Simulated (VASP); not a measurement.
# WC, X-ray absorption with a core hole: which settings are enough?

WC, P-6m2 (no. 187), 36 atoms in the cell. PBE, X-ray absorption, supercell core hole; PAW potentials C_GW, W_sv_GW (PBE set). VASP 6.6.1.

Wanted: shape of the absorption spectrum within 0.12 of the largest value.

Element with the hole: C; Shell: 1s; Electrons taken from the shell: 1; Excited electron: added to the valence.

POSCAR:
```
WC
1.0
    8.7195000000      0.0000000000      0.0000000000
   -4.3597500000      7.5513085083      0.0000000000
    0.0000000000      0.0000000000      5.6732000000
C C W
1 17 18
Direct
    0.2222222222      0.1111111111      0.2500000000
    0.2222222222      0.1111111111      0.7500000000
    0.2222222222      0.4444444444      0.2500000000
    0.2222222222      0.4444444444      0.7500000000
    0.2222222222      0.7777777778      0.2500000000
    0.2222222222      0.7777777778      0.7500000000
    0.5555555556      0.1111111111      0.2500000000
    0.5555555556      0.1111111111      0.7500000000
    0.5555555556      0.4444444444      0.2500000000
    0.5555555556      0.4444444444      0.7500000000
    0.5555555556      0.7777777778      0.2500000000
    0.5555555556      0.7777777778      0.7500000000
    0.8888888889      0.1111111111      0.2500000000
    0.8888888889      0.1111111111      0.7500000000
    0.8888888889      0.4444444444      0.2500000000
[... 8 lines left out ...]
    0.0000000000      0.6666666667      0.5000000000
    0.3333333333      0.0000000000      0.0000000000
    0.3333333333      0.0000000000      0.5000000000
    0.3333333333      0.3333333333      0.0000000000
    0.3333333333      0.3333333333      0.5000000000
    0.3333333333      0.6666666667      0.0000000000
    0.3333333333      0.6666666667      0.5000000000
    0.6666666667      0.0000000000      0.0000000000
    0.6666666667      0.0000000000      0.5000000000
    0.6666666667      0.3333333333      0.0000000000
    0.6666666667      0.3333333333      0.5000000000
    0.6666666667      0.6666666667      0.0000000000
    0.6666666667      0.6666666667      0.5000000000
```

The series start from Cell repeated: 3 × 3 × 2; k-point spacing (1/Å): 0.45; Bands: 1.3 an electron; ENCUT (eV): 450; EDIFF (eV): 1e-5; ALGO: Normal; Parallel layout: KPAR = 1, NCORE = 1. Each series keeps the choices made before it, and each single choice may use up half of a tolerance.

## Cell repeated

| Cell repeated | Shape of the absorption spectrum, largest deviation (of the largest value) | SCF iterations | Time (s) |
|---|---|---|---|
| 1 × 1 × 1 | 0.29 | 12 | 6.5 |
| 2 × 2 × 2 | 0.08 | 14 | 78 |
| 3 × 3 × 2 | 0.04 | 14 | 346 |
| 3 × 3 × 3 (reference) | 0.00 | 16 | 995 |

Chosen: 3 × 3 × 2, the loosest value from which every tighter one stays within half of the tolerance.

## k-point spacing (1/Å)

| k-point spacing (1/Å) | Shape of the absorption spectrum, largest deviation (of the largest value) | SCF iterations | Time (s) |
|---|---|---|---|
| 0.6 | 0.13 | 15 | 328 |
| 0.45 | 0.07 | 14 | 346 |
| 0.33 | 0.01 | 14 | 562 |
| 0.25 | 0.02 | 14 | 791 |
| 0.2 (reference) | 0.00 | 14 | 1382 |

Chosen: 0.33.

## Bands

| Bands | Shape of the absorption spectrum, largest deviation (of the largest value) | SCF iterations | Time (s) |
|---|---|---|---|
| 0.7 an electron | 0.49 | 15 | 398 |
| 0.85 an electron | 0.30 | 14 | 469 |
| 1.0 an electron | 0.01 | 14 | 499 |
| 1.3 an electron | 0.00 | 14 | 562 |
| 1.6 an electron | 0.01 | 15 | 800 |
| 2.0 an electron (reference) | 0.00 | 15 | 1135 |

Chosen: 1.0 an electron.

## ENCUT (eV)

| ENCUT (eV) | Shape of the absorption spectrum, largest deviation (of the largest value) | SCF iterations | Time (s) |
|---|---|---|---|
| 350 | 0.01 | 14 | 311 |
| 450 | 0.01 | 14 | 499 |
| 500 (reference) | 0.00 | 14 | 441 |

Chosen: 350.

## EDIFF (eV)

| EDIFF (eV) | Shape of the absorption spectrum, largest deviation (of the largest value) | SCF iterations | Time (s) |
|---|---|---|---|
| 0.001 | 0.00 | 11 | 270 |
| 0.0001 | 0.00 | 13 | 320 |
| 1e-5 (reference) | 0.00 | 14 | 311 |

Chosen: 0.001.

The choices weren't compared together with a run at all the tightest settings, so their joint error isn't shown.

## The input

INCAR:
```
GGA = PE ; PREC = Normal
ENCUT = 350 ; EDIFF = 0.001
LREAL = Auto ; LASPH = True
ALGO = Normal ; NELM = 120
LWAVE = False ; LCHARG = False
ISMEAR = 0 ; SIGMA = 0.1
ICORELEVEL = 2 ; CLNT = 1
CLN = 1 ; CLL = 0
CLZ = 1 ; CH_LSPEC = True
CH_SIGMA = 0.3 ; CH_NEDOS = 2000
CH_AMPLIFICATION = 360.0 ; NBANDS = 332
```

KPOINTS:
```
Automatic mesh
0
Gamma
  3 3 4
  0 0 0
```

Commands:
```
cat potpaw_PBE.64/C_GW/POTCAR potpaw_PBE.64/C_GW/POTCAR potpaw_PBE.64/W_sv_GW/POTCAR > POTCAR
mpirun -np 4 vasp_std > vasp.out
```

The chosen input took VASP 6.6.1 270 s on 4 cores (Intel Xeon Platinum 8488C (Sapphire Rapids)), a shared host.

## An input that fails: too few bands

It runs to its end, but against the unchanged starting input it is off by 0.74 of the largest value in the shape of the absorption spectrum.

Changes against the starting input:
```
- NBANDS = 429
+ NBANDS = 164
```
